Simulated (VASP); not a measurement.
# Vibrations of LaAlGe: a test of the settings, part 2 of 3

How far do the zone-centre frequencies of LaAlGe depend on the numerical settings? The starting structure is a measured crystal structure from the Crystallography Open Database.

VASP 6.6.1.

**2. Reference modes (continued)**

Level of this step: LDA; plane waves and PAW (La, Ge_d, Al) (VASP).

Parts of OUTCAR (step 2):

```text
ion  position               nearest neighbor table
   1  0.499  0.001  0.002-   6 3.24   6 3.24   4 3.25   4 3.25   3 3.25   3 3.25   3 3.25   3 3.25
                             5 3.26   5 3.26   5 3.26   5 3.26
   2  0.749  0.251  0.502-   5 3.24   5 3.24   3 3.25   3 3.25   4 3.25   4 3.25   4 3.25   4 3.25
                             6 3.26   6 3.26   6 3.26   6 3.26
   3  0.916  0.584  0.167-   5 2.44   6 2.46   6 2.46   2 3.25   2 3.25   1 3.25   1 3.25   1 3.25
                             1 3.25
   4  0.166  0.834  0.667-   6 2.44   5 2.46   5 2.46   1 3.25   1 3.25   2 3.25   2 3.25   2 3.25
                             2 3.25
   5  0.083  0.417  0.834-   3 2.44   4 2.46   4 2.46   2 3.24   2 3.24   1 3.26   1 3.26   1 3.26
                             1 3.26
   6  0.333  0.667  0.334-   4 2.44   3 2.46   3 2.46   1 3.24   1 3.24   2 3.26   2 3.26   2 3.26
                             2 3.26

  LATTYP: Found a body centered tetragonal cell.
 ALAT       =     4.2713862309
 C/A-ratio  =     3.4237336518

 Subroutine GETGRP returns: Found  8 space group operations
 (whereof  4 operations were pure point group operations)

The static configuration has the point symmetry C_2v.
 The point group associated with its full space group is C_4v.

 Found     59 irreducible k-points:

   k-points           NKPTS =     59   k-points in BZ     NKDIM =     59   number of bands    NBANDS=     34

   dimension x,y,z NGX =    30 NGY =   30 NGZ =   56
   dimension x,y,z NGXF=    60 NGYF=   60 NGZF=  112

   ENCUT  =  450.0 eV  33.07 Ry    5.75 a.u.   7.39  7.39 13.68*2*pi/ulx,y,z

   NELECT =      56.0000    total number of electrons

 k-points in reciprocal lattice and weights: Automatic mesh
   0.00000000  0.00000000  0.00000000       0.002
   0.12500000  0.00000000  0.00000000       0.016
   0.25000000  0.00000000  0.00000000       0.016
   0.37500000  0.00000000  0.00000000       0.016
   0.50000000  0.00000000  0.00000000       0.008
   0.12500000  0.12500000  0.00000000       0.008
   0.25000000  0.12500000  0.00000000       0.031
   0.37500000  0.12500000 -0.00000000       0.031
   0.50000000  0.12500000  0.00000000       0.031
[...]
-0.12500000  0.12500000  0.37500000       0.008
   0.00000000  0.00000000  0.50000000       0.002

 average (electrostatic) potential at core
       1 -95.9254       2 -95.9353       3 -71.7120       4 -71.7029       5 -70.4940
       6 -70.4965

 E-fermi :   8.0394

 k-point     1 :       0.0000    0.0000    0.0000
  band No.  band energies     occupation
    ...
     24       5.9076      2.00000
     25       6.3401      2.00000
     26       6.6315      2.00000
     27       6.6501      2.00000
     28       7.4908      2.00000
     29       8.3190     -0.02421
     30       8.4502     -0.00075
     31       9.1412     -0.00000
     32       9.5176     -0.00000
     33       9.5192     -0.00000
    ...

 k-point     2 :       0.1250    0.0000    0.0000
  band No.  band energies     occupation
    ...
     24       5.9040      2.00000
     25       6.3086      2.00000
     26       6.6211      2.00000
     27       6.8830      2.00000
     28       7.5784      2.00012
     29       8.4545     -0.00065
     30       8.7495     -0.00000
     31       9.1180     -0.00000
     32       9.1959     -0.00000
     33       9.4133     -0.00000
    ...

 k-point     3 :       0.2500    0.0000    0.0000
  band No.  band energies     occupation
    ...
     24       5.5702      2.00000
     25       5.9773      2.00000
     26       6.5876      2.00000
     27       7.2128      2.00000
     28       7.7241      2.01132
     29       8.3330     -0.01833
     30       8.7098     -0.00000
     31       9.0207     -0.00000
     32       9.1542     -0.00000
     33       9.5354     -0.00000
    ...

  Total       -0.0886945      0.0236098      0.0967311      0.0000000     -0.0000000      0.0000000
  in kB       -1.0651987      0.2835477      1.1617170      0.0000000     -0.0000000      0.0000000
  external PRESSURE =       0.1266886 kB  Pullay stress =       0.0000000 kB

  energy-cutoff  :      450.00
  volume of cell :      133.41
      direct lattice vectors                 reciprocal lattice vectors
     0.000000000 -4.271386231  0.000000000     0.000000000 -0.234116033  0.068380329
    -4.271386231  0.000000000  0.000000000    -0.234116033  0.000000000 -0.068380329
     2.135693115 -2.135693115 -7.312044389     0.000000000  0.000000000 -0.136760658

 POSITION                                       TOTAL-FORCE (eV/Angst)
 -----------------------------------------------------------------------------------
     -0.00000     -2.13569     -0.01303        -0.000000      0.000000     -0.008871
     -0.00000     -4.27139     -3.66905        -0.000000      0.000000     -0.031789
     -2.13569     -4.27139     -1.22398        -0.000000      0.000000     -0.084895
     -2.13569     -2.13569     -4.88000        -0.000000      0.000000     -0.033787
      0.00000     -2.13569     -6.11490         0.000000     -0.000000      0.167089
     -2.13569     -2.13569     -2.44388        -0.000000      0.000000     -0.007746
 -----------------------------------------------------------------------------------
    total drift:                               -0.000019      0.000017      0.000735

  FREE ENERGIE OF THE ION-ELECTRON SYSTEM (eV)
  ---------------------------------------------------
  free  energy   TOTEN  =       -34.4256812868 eV

  energy  without entropy=      -34.4270017016  energy(sigma->0) =      -34.42612143

 Eigenvectors and eigenvalues of the dynamical matrix
 ----------------------------------------------------

   1 f  =   10.884733 THz    68.390797 2PiTHz  363.075624 cm-1    45.015620 meV
             X         Y         Z           dx          dy          dz
     -0.000000 -2.135693 -0.013025    -0.000000   -0.000000   -0.042996
     -0.000000 -4.271386 -3.669048     0.000000    0.000000   -0.042996
     -2.135693 -4.271386 -1.223977    -0.000000    0.000000   -0.323188
     -2.135693 -2.135693 -4.879999    -0.000000    0.000000   -0.323188
      0.000000 -2.135693 -6.099903     0.000000   -0.000000    0.627456
     -2.135693 -2.135693 -2.443881     0.000000   -0.000000    0.627456

   2 f  =   10.499547 THz    65.970597 2PiTHz  350.227175 cm-1    43.422616 meV
             X         Y         Z           dx          dy          dz
     -0.000000 -2.135693 -0.013025    -0.071935   -0.019817    0.000000
     -0.000000 -4.271386 -3.669048     0.024782    0.057524    0.000000
     -2.135693 -4.271386 -1.223977     0.011290    0.284012    0.000000
     -2.135693 -2.135693 -4.879999    -0.355164   -0.009028    0.000000
      0.000000 -2.135693 -6.099903     0.690999    0.016344   -0.000000
     -2.135693 -2.135693 -2.443881    -0.020439   -0.552568   -0.000000

   3 f  =   10.499547 THz    65.970597 2PiTHz  350.227175 cm-1    43.422616 meV
             X         Y         Z           dx          dy          dz
     -0.000000 -2.135693 -0.013025    -0.057524    0.024782    0.000000
     -0.000000 -4.271386 -3.669048     0.019817   -0.071935   -0.000000
     -2.135693 -4.271386 -1.223977     0.009028   -0.355164   -0.000000
     -2.135693 -2.135693 -4.879999    -0.284012    0.011290    0.000000
      0.000000 -2.135693 -6.099903     0.552568   -0.020439    0.000000
     -2.135693 -2.135693 -2.443881    -0.016344    0.690999   -0.000000

   4 f  =   10.434249 THz    65.560323 2PiTHz  348.049098 cm-1    43.152569 meV
             X         Y         Z           dx          dy          dz
     -0.000000 -2.135693 -0.013025     0.000000   -0.000000    0.041581
     -0.000000 -4.271386 -3.669048    -0.000000    0.000000   -0.041581
     -2.135693 -4.271386 -1.223977    -0.000000    0.000000   -0.172445
     -2.135693 -2.135693 -4.879999     0.000000   -0.000000    0.172445
      0.000000 -2.135693 -6.099903    -0.000000    0.000000    0.684495
     -2.135693 -2.135693 -2.443881     0.000000   -0.000000   -0.684495

   5 f  =    5.834021 THz    36.656234 2PiTHz  194.601987 cm-1    24.127560 meV
             X         Y         Z           dx          dy          dz
     -0.000000 -2.135693 -0.013025    -0.000000    0.000000   -0.091229
     -0.000000 -4.271386 -3.669048     0.000000   -0.000000    0.091229
     -2.135693 -4.271386 -1.223977    -0.000000    0.000000   -0.681244
     -2.135693 -2.135693 -4.879999     0.000000   -0.000000    0.681244
      0.000000 -2.135693 -6.099903     0.000000    0.000000   -0.166084
     -2.135693 -2.135693 -2.443881     0.000000    0.000000    0.166084

   6 f  =    5.217907 THz    32.785075 2PiTHz  174.050634 cm-1    21.579519 meV
             X         Y         Z           dx          dy          dz
     -0.000000 -2.135693 -0.013025     0.050276   -0.442068    0.000000
     -0.000000 -4.271386 -3.669048     0.058422   -0.380430    0.000000
     -2.135693 -4.271386 -1.223977    -0.043747    0.323018   -0.000000
     -2.135693 -2.135693 -4.879999    -0.042689    0.331028   -0.000000
      0.000000 -2.135693 -6.099903    -0.020574    0.636024   -0.000000
     -2.135693 -2.135693 -2.443881    -0.084054    0.155681   -0.000000

   7 f  =    5.217907 THz    32.785075 2PiTHz  174.050634 cm-1    21.579519 meV
             X         Y         Z           dx          dy          dz
     -0.000000 -2.135693 -0.013025    -0.380430   -0.058422   -0.000000
     -0.000000 -4.271386 -3.669048    -0.442068   -0.050276   -0.000000
     -2.135693 -4.271386 -1.223977     0.331028    0.042689    0.000000
     -2.135693 -2.135693 -4.879999     0.323018    0.043747    0.000000
      0.000000 -2.135693 -6.099903     0.155681    0.084054    0.000000
     -2.135693 -2.135693 -2.443881     0.636024    0.020574   -0.000000

   8 f  =    4.596782 THz    28.882431 2PiTHz  153.332129 cm-1    19.010753 meV
             X         Y         Z           dx          dy          dz
     -0.000000 -2.135693 -0.013025    -0.000000    0.000000    0.454725
     -0.000000 -4.271386 -3.669048    -0.000000    0.000000    0.454725
     -2.135693 -4.271386 -1.223977     0.000000   -0.000000   -0.493451
     -2.135693 -2.135693 -4.879999     0.000000   -0.000000   -0.493451
      0.000000 -2.135693 -6.099903     0.000000   -0.000000   -0.223005
     -2.135693 -2.135693 -2.443881     0.000000   -0.000000   -0.223005

   9 f  =    3.818477 THz    23.992200 2PiTHz  127.370692 cm-1    15.791946 meV
             X         Y         Z           dx          dy          dz
     -0.000000 -2.135693 -0.013025     0.238876   -0.289340    0.000000
     -0.000000 -4.271386 -3.669048    -0.131171    0.526915   -0.000000
     -2.135693 -4.271386 -1.223977     0.034587   -0.523817   -0.000000
     -2.135693 -2.135693 -4.879999    -0.237471    0.076293    0.000000
      0.000000 -2.135693 -6.099903    -0.087850    0.387817    0.000000
     -2.135693 -2.135693 -2.443881     0.175816   -0.193780   -0.000000

  10 f  =    3.818477 THz    23.992200 2PiTHz  127.370692 cm-1    15.791946 meV
             X         Y         Z           dx          dy          dz
     -0.000000 -2.135693 -0.013025     0.526915    0.131171    0.000000
     -0.000000 -4.271386 -3.669048    -0.289340   -0.238876   -0.000000
     -2.135693 -4.271386 -1.223977     0.076293    0.237471    0.000000
     -2.135693 -2.135693 -4.879999    -0.523817   -0.034587    0.000000
      0.000000 -2.135693 -6.099903    -0.193780   -0.175816    0.000000
     -2.135693 -2.135693 -2.443881     0.387817    0.087850    0.000000

  11 f  =    3.534613 THz    22.208627 2PiTHz  117.901990 cm-1    14.617977 meV
             X         Y         Z           dx          dy          dz
     -0.000000 -2.135693 -0.013025     0.000000   -0.000000    0.699963
     -0.000000 -4.271386 -3.669048    -0.000000    0.000000   -0.699963
     -2.135693 -4.271386 -1.223977    -0.000000    0.000000   -0.078546
     -2.135693 -2.135693 -4.879999     0.000000   -0.000000    0.078546
      0.000000 -2.135693 -6.099903     0.000000   -0.000000   -0.062309
     -2.135693 -2.135693 -2.443881    -0.000000    0.000000    0.062309

  12 f  =    3.423775 THz    21.512214 2PiTHz  114.204847 cm-1    14.159590 meV
             X         Y         Z           dx          dy          dz
     -0.000000 -2.135693 -0.013025     0.386133    0.317964   -0.000000
     -0.000000 -4.271386 -3.669048    -0.471256   -0.260530    0.000000
     -2.135693 -4.271386 -1.223977    -0.281618   -0.249644    0.000000
     -2.135693 -2.135693 -4.879999     0.369999    0.190012   -0.000000
      0.000000 -2.135693 -6.099903     0.246013    0.133689    0.000000
     -2.135693 -2.135693 -2.443881    -0.198142   -0.165989   -0.000000

  13 f  =    3.423775 THz    21.512214 2PiTHz  114.204847 cm-1    14.159590 meV
             X         Y         Z           dx          dy          dz
     -0.000000 -2.135693 -0.013025    -0.260530    0.471256    0.000000
     -0.000000 -4.271386 -3.669048     0.317964   -0.386133   -0.000000
     -2.135693 -4.271386 -1.223977     0.190012   -0.369999   -0.000000
     -2.135693 -2.135693 -4.879999    -0.249644    0.281618    0.000000
      0.000000 -2.135693 -6.099903    -0.165989    0.198142   -0.000000
     -2.135693 -2.135693 -2.443881     0.133689   -0.246013    0.000000
    [... 42 further lines ...]
     -2.135693 -2.135693 -4.879999    -0.296379    0.251968   -0.000000
      0.000000 -2.135693 -6.099903    -0.180855    0.156403   -0.000000
     -2.135693 -2.135693 -2.443881    -0.182463    0.155024   -0.000000

 ELASTIC MODULI CONTR FROM IONIC RELAXATION (kBar)
 Direction    XX          YY          ZZ          XY          YZ          ZX
 --------------------------------------------------------------------------------
 XX        -149.2582     85.4282     69.9900      0.0000     -0.0000     -0.0000
 YY          85.4282   -149.2582     69.9900      0.0000      0.0000      0.0000
 ZZ          69.9900     69.9900   -155.2952      0.0000      0.0000     -0.0000
 XY           0.0000      0.0000      0.0000     -0.0000     -0.0000      0.0000
 YZ          -0.0000      0.0000      0.0000     -0.0000    -42.5210      0.0000
 ZX          -0.0000      0.0000     -0.0000      0.0000     -0.0000    -42.5210
 --------------------------------------------------------------------------------

 total charge
# of ion       s       p       d       f       tot
--------------------------------------------------
    1        2.029   5.627   0.838   0.110   8.603
    2        2.029   5.627   0.838   0.110   8.603
    3        1.119   1.390  10.006   0.000  12.514
    4        1.119   1.390  10.006   0.000  12.514
    5        0.426   0.419   0.000   0.000   0.845
    6        0.426   0.419   0.000   0.000   0.845
--------------------------------------------------
tot          7.147  14.871  21.687   0.221  43.926

[... 3 further parts left out ...]
```

The last energy, forces, stress and levels in OUTCAR belong to the last displaced cell, not to the cell of POSCAR.

Reference: the zone-centre modes are at the top A1 (2) 363.1, E (5) 350.2, B1 (3) 348.0, B1 (2) 194.6 cm⁻¹, at the bottom E (3) 127.4, B1 (1) 117.9, E (2) 114.2, E (1) 73.2 cm⁻¹, with 2 more of the listed ones between.

**3. Modes with a 5×5×5 mesh**

Against step 2 the input has a 5×5×5 mesh.

Input file INCAR:

```
SYSTEM = LaAlGe
PREC = Accurate
ENCUT = 450
EDIFF = 1E-08
NELM = 100
ISMEAR = 1
SIGMA = 0.15
LREAL = .FALSE.
ALGO = Normal
GGA = CA
NBANDS = 34
LASPH = .TRUE.
LORBIT = 11
LWAVE = .FALSE.
LCHARG = .FALSE.
KPAR = 8
IBRION = 6
NFREE = 2
POTIM = 0.015
NSW = 1
ISIF = 2
```

Input file POSCAR:

```
LaAlGe
1.0
    0.0000000000     -4.2713862309      0.0000000000
   -4.2713862309      0.0000000000      0.0000000000
    2.1356931154     -2.1356931154     -7.3120443893
La Ge Al
2 2 2
Direct
    0.4991093178      0.0008906822      0.0017813643
    0.7491093178      0.2508906822      0.5017813643
    0.9163040644      0.5836959356      0.1673918710
    0.1663040644      0.8336959356      0.6673918710
    0.0828866177      0.4171133823      0.8342267647
    0.3328866177      0.6671133823      0.3342267647
```

Input file KPOINTS:

```
Automatic mesh
0
Gamma
5 5 5
0 0 0
```

PAW data sets: La, Ge_d and Al (LDA family, release 64).

On the command line:

```
mpirun -np 8 vasp_std
```

Log:

```text
[banner, memory and clock lines left out]
running    8 mpi-ranks, on    1 nodes
[...]
[... a notice as in an earlier step ...]

 LDA part: xc-table for (Slater(with rela. corr.)+CA(PZ))
 , standard interpolation
 POSCAR, INCAR and KPOINTS ok, starting setup
[...]
entering main loop
       N       E                     dE             d eps       ncg     rms          rms(c)
DAV:   1     0.578564348583E+03    0.57856E+03   -0.21621E+04  1272   0.282E+03
DAV:   2     0.985050143753E+02   -0.48006E+03   -0.46419E+03  1608   0.586E+02
DAV:   3    -0.243977924965E+02   -0.12290E+03   -0.12164E+03  1936   0.250E+02
DAV:   4    -0.336778434972E+02   -0.92801E+01   -0.89516E+01  2080   0.723E+01
[...]
DAV:  14    -0.344039175766E+02   -0.10718E-06   -0.10551E-06  1992   0.740E-03    0.243E-03
DAV:  15    -0.344039175442E+02    0.32393E-07   -0.30113E-07  2088   0.467E-03    0.247E-04
DAV:  16    -0.344039175468E+02   -0.26484E-08   -0.34150E-08  1544   0.135E-03
   1 F= -.34403918E+02 E0= -.34404342E+02  d E =0.127421E-02
[... from here on, the cycles between the ionic steps are left out ...]
   2 F= -.34403127E+02 E0= -.34403552E+02  d E =0.127248E-02
   3 F= -.34403126E+02 E0= -.34403550E+02  d E =0.127248E-02
   4 F= -.34403204E+02 E0= -.34403627E+02  d E =0.126721E-02
   5 F= -.34403205E+02 E0= -.34403628E+02  d E =0.126721E-02
   6 F= -.34403722E+02 E0= -.34404218E+02  d E =0.148852E-02
   7 F= -.34402664E+02 E0= -.34403011E+02  d E =0.104244E-02
   8 F= -.34403669E+02 E0= -.34404095E+02  d E =0.127594E-02
   9 F= -.34403677E+02 E0= -.34404102E+02  d E =0.127593E-02
  10 F= -.34402820E+02 E0= -.34403247E+02  d E =0.128052E-02
  11 F= -.34402813E+02 E0= -.34403240E+02  d E =0.128052E-02
  12 F= -.34401929E+02 E0= -.34402315E+02  d E =0.115652E-02
  13 F= -.34403559E+02 E0= -.34404056E+02  d E =0.149307E-02
  14 F= -.34402807E+02 E0= -.34403231E+02  d E =0.127224E-02
  15 F= -.34402807E+02 E0= -.34403231E+02  d E =0.127223E-02
  16 F= -.34403724E+02 E0= -.34404147E+02  d E =0.127090E-02
  17 F= -.34403724E+02 E0= -.34404147E+02  d E =0.127090E-02
  18 F= -.34402984E+02 E0= -.34403394E+02  d E =0.123043E-02
  19 F= -.34402393E+02 E0= -.34402839E+02  d E =0.133570E-02
 Finite differences progress:
  Degree of freedom:   9/  9
  Displacement:        2/  2
  Total:              18/ 18
```

Elapsed: 6.6 min, on 8 MPI ranks of Intel Xeon Platinum 8259CL at 2.50GHz (Skylake/Cascade Lake), shared host; peak memory 3.4 GiB.

From OUTCAR (step 3):

```text
  Total        0.0087833      0.1436499      0.0135765      0.0000000     -0.0000000      0.0000000
  in kB        0.1054851      1.7251996      0.1630509      0.0000000     -0.0000000      0.0000000
  external PRESSURE =       0.6645785 kB  Pullay stress =       0.0000000 kB

 POSITION                                       TOTAL-FORCE (eV/Angst)
 -----------------------------------------------------------------------------------
     -0.00000     -2.13569     -0.01303         0.000000     -0.000000      0.026428
     -0.00000     -4.27139     -3.66905         0.000000     -0.000000      0.003802
     -2.13569     -4.27139     -1.22398        -0.000000      0.000000     -0.140719
     -2.13569     -2.13569     -4.88000        -0.000000      0.000000     -0.089499
      0.00000     -2.13569     -6.11490         0.000000     -0.000000      0.184935
     -2.13569     -2.13569     -2.44388         0.000000     -0.000000      0.015053
 -----------------------------------------------------------------------------------
    total drift:                               -0.000019      0.000017      0.000694

  FREE ENERGIE OF THE ION-ELECTRON SYSTEM (eV)
  ---------------------------------------------------
  free  energy   TOTEN  =       -34.4023934535 eV

  energy  without entropy=      -34.4037291514  energy(sigma->0) =      -34.40283869

[... 1 part as in an earlier step ...]

[... 2 further parts left out ...]
[key lines of the parts left out:]
E-fermi :   8.1007
```

The last energy, forces and stress in OUTCAR belong to the last displaced cell, not to that of POSCAR.

With a 5×5×5 mesh the modes are at the top A1 (2) 365.8, E (5) 351.6 cm⁻¹, at the bottom E (2) 114.5, E (1) 70.2 cm⁻¹, with 6 more of the listed ones between; the largest shift is -7.5 cm⁻¹, in B1 (2), from the reference.

(Part 2 of 3 ends here.)

[Lines on the potential files, build, host, timing and source positions are cut from VASP's logs without a mark.]

[Logs are printed without paths, hosts, clocks, repeated set-up lines and the standing remarks that a program may print on its own settings, such as how far it seeks lower states.]

[Hosts, paths, dates, database ids (printed as entryN), source tags and the programs' standing remarks are cut or masked in the printed files.]
